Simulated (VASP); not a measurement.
# NbW (Cmmm) in VASP: single point with PBEsol

Aim: the single point of NbW with PBEsol.

Everything below comes from runs of VASP 6.6.1. Logs are shortened: lines on timing, memory, paths and dates and some standing lists are left out, and cuts for length are marked.

## Step 1: The cell of the first run

Symmetry: Cmmm, No. 65, orthorhombic system. Conventional cell: a = 3.235 Å, b = 4.547 Å, c = 4.598 Å, α = 90.00°, β = 90.00°, γ = 90.00°. Nb (site symmetry mmm) has 6 Nb at 2.79 to 3.23 Å and 8 W at 2.81 to 3.23 Å within 3.7 Å. W (site symmetry mmm) has 6 W at 2.79 to 3.23 Å and 8 Nb at 2.81 to 3.23 Å within 3.7 Å.

## Step 2: Single point, PBEsol

INCAR reads:

```
  PREC = Accurate
  ENCUT = 520
  EDIFF = 1E-6
  ISMEAR = 1
  SIGMA = 0.1
  LREAL = False
  LASPH = True
  NELM = 100
  ALGO = Normal
  ISIF = 2
  LWAVE = False
  LCHARG = False
  GGA = PS
  NBANDS = 20
```

KPOINTS reads:

```
Automatic mesh
0
Gamma
  11 11 6
```

POSCAR reads:

```
NbW
1.0
    1.6174290000     -2.2736270000      0.0000000000
    1.6174290000      2.2736270000      0.0000000000
    0.0000000000      0.0000000000      4.5984950000
Nb W
1 1
Direct
    0.0000000000      0.0000000000      0.0000000000
    0.5000000000      0.5000000000      0.5000000000
```

Potentials or basis: VASP PAW PBE potentials, release 64 (Nb_sv, W_sv).

The run is started by

```sh
cat potpaw_PBE.64/Nb_sv/POTCAR potpaw_PBE.64/W_sv/POTCAR > POTCAR
mpirun -np 1 vasp_std > vasp.out
```

OUTCAR:

```text
PREC = Accurate
   ENCUT = 520
   EDIFF = 1E-6
   ISMEAR = 1
   LREAL = False
   LASPH = True
   NELM = 100
   ISIF = 2
   GGA = PS

 ion  position               nearest neighbor table
   1  0.000  0.000  0.000-   2 2.81   2 2.81   2 2.81   2 2.81   2 3.23   2 3.23   2 3.23   2 3.23

   2  0.500  0.500  0.500-   1 2.81   1 2.81   1 2.81   1 2.81   1 3.23   1 3.23   1 3.23   1 3.23

  LATTYP: Found a base centered orthorhombic cell.
 ALAT       =     3.2348580000
 B/A-ratio  =     1.4057043617
 C/A-ratio  =     1.4215446242

  Lattice vectors:

 A1 = (   1.6174290000,  -2.2736270000,   0.0000000000)
 A2 = (   1.6174290000,   2.2736270000,   0.0000000000)
 A3 = (   0.0000000000,   0.0000000000,   4.5984950000)

Analysis of symmetry for initial positions (statically):
=====================================================================
 Subroutine PRICEL returns:
 Original cell was already a primitive cell.

 Routine SETGRP: Setting up the symmetry group for a
 base centered orthorhombic supercell.

 Subroutine GETGRP returns: Found  8 space group operations
 (whereof  8 operations were pure point group operations)
 out of a pool of  8 trial point group operations.

The static configuration has the point symmetry D_2h.

Analysis of symmetry for dynamics (positions and initial velocities):
=====================================================================
 Subroutine PRICEL returns:
 Original cell was already a primitive cell.

 Routine SETGRP: Setting up the symmetry group for a
 base centered orthorhombic supercell.

 Subroutine GETGRP returns: Found  8 space group operations
 (whereof  8 operations were pure point group operations)
 out of a pool of  8 trial point group operations.

The dynamic configuration has the point symmetry D_2h.

 Subroutine INISYM returns: Found  8 space group operations
 (whereof  8 operations are pure point group operations),
 and found     1 'primitive' translations

----------------------------------------------------------------------------------------

                                     Primitive cell

  volume of cell :      33.8213

  direct lattice vectors                    reciprocal lattice vectors
     1.617429000 -2.273627000  0.000000000     0.309132580 -0.219912941  0.000000000
     1.617429000  2.273627000  0.000000000     0.309132580  0.219912941  0.000000000
     0.000000000  0.000000000  4.598495000     0.000000000  0.000000000  0.217462452

  length of vectors
     2.790243055  2.790243055  4.598495000     0.379374029  0.379374029  0.217462452

  position of ions in fractional coordinates (direct lattice)
     0.000000000  0.000000000  0.000000000
     0.500000000  0.500000000  0.500000000

  ion indices of the primitive-cell ions
   primitive index   ion index
                 1           1
                 2           2

----------------------------------------------------------------------------------------

 KPOINTS: Automatic mesh

Automatic generation of k-mesh.
 Grid dimensions read from file:
 generate k-points for:   11   11    6

 Generating k-lattice:

  Cartesian coordinates                     Fractional coordinates (reciprocal lattice)
     0.028102962 -0.019992086  0.000000000     0.090909091 -0.000000000  0.000000000
     0.028102962  0.019992086  0.000000000    -0.000000000  0.090909091  0.000000000
     0.000000000  0.000000000  0.036243742     0.000000000  0.000000000  0.166666667

  Length of vectors
     0.034488548  0.034488548  0.036243742

  Shift w.r.t. Gamma in fractional coordinates (k-lattice)
     0.000000000  0.000000000  0.000000000

 Subroutine IBZKPT returns following result:
 ===========================================

 Found    144 irreducible k-points:

 Following reciprocal coordinates:
            Coordinates               Weight
  0.000000  0.000000  0.000000      1.000000
  0.090909  0.000000  0.000000      4.000000
  0.181818  0.000000  0.000000      4.000000
  0.272727  0.000000  0.000000      4.000000
  0.363636  0.000000  0.000000      4.000000
  0.454545  0.000000  0.000000      4.000000
[... 16 lines left out ...]
 -0.272727  0.181818  0.000000      4.000000
 -0.181818  0.181818  0.000000      2.000000
 [... further k-points ...]
   k-points           NKPTS =    144   k-points in BZ     NKDIM =    144   number of bands    NBANDS=     20
   number of dos      NEDOS =    301   number of ions     NIONS =      2
   total plane-waves  NPLWV =  20736
   dimension x,y,z NGX =    24 NGY =   24 NGZ =   36
   dimension x,y,z NGXF=    48 NGYF=   48 NGZF=   72
   ions per type =               1   1
   NGX,Y,Z   is equivalent  to a cutoff of  14.30, 14.30, 13.01 a.u.
   NGXF,Y,Z  is equivalent  to a cutoff of  28.60, 28.60, 26.03 a.u.
 SYSTEM =  unknown system
   PREC   = accura    normal or accurate (medium, high low for compatibility)
   ISTART =      0    job   : 0-new  1-cont  2-samecut
   ICHARG =      2    charge: 1-file 2-atom 10-const
   ISPIN  =      1    spin polarized calculation?
   LNONCOLLINEAR =      F non collinear calculations
   LSORBIT =      F    spin-orbit coupling
   LASPH  =      T    aspherical Exc in radial PAW
   ENCUT  =  520.0 eV  38.22 Ry    6.18 a.u.   5.19  5.19  8.55*2*pi/ulx,y,z
   NELM   =    100;   NELMIN=  2; NELMDL= -5     # of ELM steps
   EDIFF  = 0.1E-05   stopping-criterion for ELM
   LREAL  =      F    real-space projection
   EDIFFG = 0.1E-04   stopping-criterion for IOM
   NSW    =      0    number of steps for IOM
   IBRION =     -1    ionic relax: 0-MD 1-quasi-New 2-CG
   NFREE  =      0    steps in history (QN), initial steepest desc. (CG)
   ISIF   =      2    stress and relaxation
   ISYM   =      2    0-nonsym 1-usesym 2-fastsym
   POTIM  = 0.5000    time-step for ionic-motion
   TEBEG  =    0.0;   TEEND  =   0.0 temperature during run
   PSTRESS=    0.0 pullay stress
   NELECT =      27.0000    total number of electrons
   NUPDOWN=      -1.0000    fix difference up-down
   EMIN   =  10.00;   EMAX   =-10.00  energy-range for DOS
   EFERMI =   0.00;   METHOD = LEGACY
   ISMEAR =     1;   SIGMA  =   0.10  broadening in eV -4-tet -1-fermi 0-gaus
   EFERMI_NEDOS =   21; number of points for ismear=-14 and -15
   IALGO  =     38    algorithm
   IMIX   =      4    mixing-type and parameters
     AMIX     =   0.40;   BMIX     =  1.00
     AMIX_MAG =   1.60;   BMIX_MAG =  1.00
  volume/ion in A,a.u.               =      16.91       114.12
  Fermi-wavevector in a.u.,A,eV,Ry     =   1.518679  2.869887 31.380292  2.306386
  Thomas-Fermi vector in A             =   2.627767
   LORBIT       =      0    0 simple, 1 ext, 2 COOP (PROOUT), +10 PAW based schemes
   GGA     = PS    functional components
   LHFCALC =     F    Hartree Fock is set to
   AEXX    =    0.0000 exact exchange contribution
   IVDW    =     0    specifies the selected vdW correction
   LEPSILON=     F    determine dielectric tensor
   LRPA    =     F    only Hartree local field effects (RPA)
 non-spin polarized calculation
 Methfessel and Paxton  Order N= 1 SIGMA  =   0.10
  energy-cutoff  :      520.00
  volume of cell :       33.82
 maximum number of plane-waves:       926
 NGX is ok and might be reduce to    24
   NGX = 11   NGY = 11   NGZ = 17

 number of electron      26.9999999 magnetization

 Free energy of the ion-electron system (eV)
  ---------------------------------------------------
  ext. energy  EPLUGINS =         0.00000000
  ---------------------------------------------------
  free energy    TOTEN  =       -24.85248988 eV

  energy without entropy =      -24.85225889  energy(sigma->0) =      -24.85241288

 E-fermi :  10.8362     XC(G=0): -13.1781

 val. band max:       10.8320894439   @ k =   0.0000   0.0000   0.0000
 cond. band min:      10.8485219832   @ k =   0.3636   0.1818   0.3333
 fundamental gap:      0.0164325393
 Fermi energy:        10.8362402529

 k-point     1 :       0.0000    0.0000    0.0000
  band No.  band energies     occupation
      1     -62.6016      2.00000
      2     -43.2905      2.00000
      3     -26.8790      2.00000
      4     -26.4977      2.00000
      5     -26.2953      2.00000
      6     -19.3751      2.00000
[... 12 lines left out ...]
     19      14.9486      0.00000
     20      17.3939      0.00000

 k-point     2 :       0.0909    0.0000    0.0000
  band No.  band energies     occupation
      1     -62.5974      2.00000
      2     -43.2777      2.00000
      3     -26.8685      2.00000
      4     -26.5330      2.00000
      5     -26.3275      2.00000
      6     -19.3684      2.00000
[... 12 lines left out ...]
     19      15.1877      0.00000
     20      17.8515      0.00000

 k-point     3 :       0.1818    0.0000    0.0000
  band No.  band energies     occupation
      1     -62.5861      2.00000
      2     -43.2434      2.00000
      3     -26.8401      2.00000
      4     -26.6657      2.00000
      5     -26.3731      2.00000
      6     -19.3505      2.00000
[... 12 lines left out ...]
     19      15.2077      0.00000
     20      19.1985      0.00000

 k-point     4 :       0.2727    0.0000    0.0000
  band No.  band energies     occupation
      1     -62.5714      2.00000
      2     -43.1979      2.00000
      3     -26.8705      2.00000
      4     -26.8028      2.00000
      5     -26.3958      2.00000
      6     -19.4667      2.00000
[... 12 lines left out ...]
     19      14.8858      0.00000
     20      20.5100      0.00000

 k-point     5 :       0.3636    0.0000    0.0000
  band No.  band energies     occupation
      1     -62.5577      2.00000
      2     -43.1557      2.00000
      3     -27.0628      2.00000
      4     -26.7682      2.00000
      5     -26.4069      2.00000
      6     -19.7732      2.00000
[... 12 lines left out ...]
     19      15.1734      0.00000
     20      20.2967      0.00000

 k-point     6 :       0.4545    0.0000    0.0000
  band No.  band energies     occupation
      1     -62.5496      2.00000
      2     -43.1304      2.00000
      3     -27.1763      2.00000
      4     -26.7476      2.00000
      5     -26.4120      2.00000
      6     -19.9516      2.00000
[... 12 lines left out ...]
     19      17.2377      0.00000
     20      19.4627      0.00000

 k-point     7 :       0.0909    0.0909    0.0000
  band No.  band energies     occupation
      1     -62.5924      2.00000
      2     -43.2617      2.00000
      3     -26.8527      2.00000
      4     -26.5817      2.00000
      5     -26.3676      2.00000
      6     -19.3656      2.00000
[... 12 lines left out ...]
     19      14.9090      0.00000
     20      18.8207      0.00000
[... 277 lines left out ...]
 k-point    20 :       0.4545    0.1818    0.0000
  band No.  band energies     occupation
      1     -62.5369      2.00000
      2     -43.0935      2.00000
      3     -27.1445      2.00000
      4     -26.7269      2.00000
      5     -26.6208      2.00000
      6     -19.8932      2.00000
[... 12 lines left out ...]
     19      17.7405      0.00000
     20      19.4640      0.00000

 k-point    21 :      -0.4545    0.1818    0.0000
  band No.  band energies     occupation
      1     -62.5386      2.00000
      2     -43.1000      2.00000
      3     -27.1260      2.00000
      4     -26.7372      2.00000
      5     -26.5996      2.00000
      6     -19.8587      2.00000
[... 12 lines left out ...]
     19      17.3493      0.00000
     20      20.2807      0.00000

 k-point    22 :      -0.3636    0.1818    0.0000
  band No.  band energies     occupation
      1     -62.5476      2.00000
      2     -43.1287      2.00000
      3     -27.0011      2.00000
      4     -26.7628      2.00000
      5     -26.5856      2.00000
      6     -19.6623      2.00000
[... 12 lines left out ...]
     19      15.2802      0.00000
     20      20.9914      0.00000

 k-point    23 :      -0.2727    0.1818    0.0000
  band No.  band energies     occupation
      1     -62.5609      2.00000
      2     -43.1699      2.00000
      3     -26.8039      2.00000
      4     -26.7953      2.00000
      5     -26.5849      2.00000
      6     -19.3557      2.00000
[... 12 lines left out ...]
     19      16.2394      0.00000
     20      19.4298      0.00000

 k-point    24 :      -0.1818    0.1818    0.0000
  band No.  band energies     occupation
      1     -62.5744      2.00000
      2     -43.2105      2.00000
      3     -26.8245      2.00000
      4     -26.6145      2.00000
      5     -26.5774      2.00000
      6     -19.3079      2.00000
[... 12 lines left out ...]
     19      17.1067      0.00000
     20      17.8297      0.00000

 [... further k-points ...]

------------------------ aborting loop because EDIFF is reached ----------------------------------------

  FORCE on cell =-STRESS in cart. coord.  units (eV):
  Direction    XX          YY          ZZ          XY          YZ          ZX
  --------------------------------------------------------------------------------------
  -------------------------------------------------------------------------------------
  Total       -1.4194927     -1.2880340     -1.5372075      0.0000000      0.0000000      0.0000000
  in kB      -67.2440052    -61.0165668    -72.8203769      0.0000000      0.0000000      0.0000000
  external PRESSURE =     -67.0269830 kB  Pullay stress =       0.0000000 kB

 VOLUME and BASIS-vectors are now :
 -----------------------------------------------------------------------------
  energy-cutoff  :      520.00
  volume of cell :       33.82
      direct lattice vectors                 reciprocal lattice vectors
     1.617429000 -2.273627000  0.000000000     0.309132580 -0.219912941  0.000000000
     1.617429000  2.273627000  0.000000000     0.309132580  0.219912941  0.000000000
     0.000000000  0.000000000  4.598495000     0.000000000  0.000000000  0.217462452

 POSITION                                       TOTAL-FORCE (eV/Angst)
 -----------------------------------------------------------------------------------
      0.00000      0.00000      0.00000         0.000000      0.000000      0.000000
      1.61743      0.00000      2.29925        -0.000000     -0.000000      0.000000
 -----------------------------------------------------------------------------------
    total drift:                                0.000000      0.000000     -0.000000

  FREE ENERGIE OF THE ION-ELECTRON SYSTEM (eV)
  ---------------------------------------------------
  free  energy   TOTEN  =       -24.8524898813 eV

  energy  without entropy=      -24.8522588901  energy(sigma->0) =      -24.85241288
```

Wall time 82 s (1 thread of Intel Xeon Platinum 8175M at 2.50GHz (Skylake/Cascade Lake), shared host); peak memory 0.23 GiB.

What came out:

| Quantity | Value |
| --- | --- |
| Free energy | -24.8525 eV |
| Pressure | -6.7 GPa |

Caveat: the PAW data sets were made with another functional, which shifts forces and pressure a little; spin-orbit coupling is left out, which moves the levels of the heavy elements.
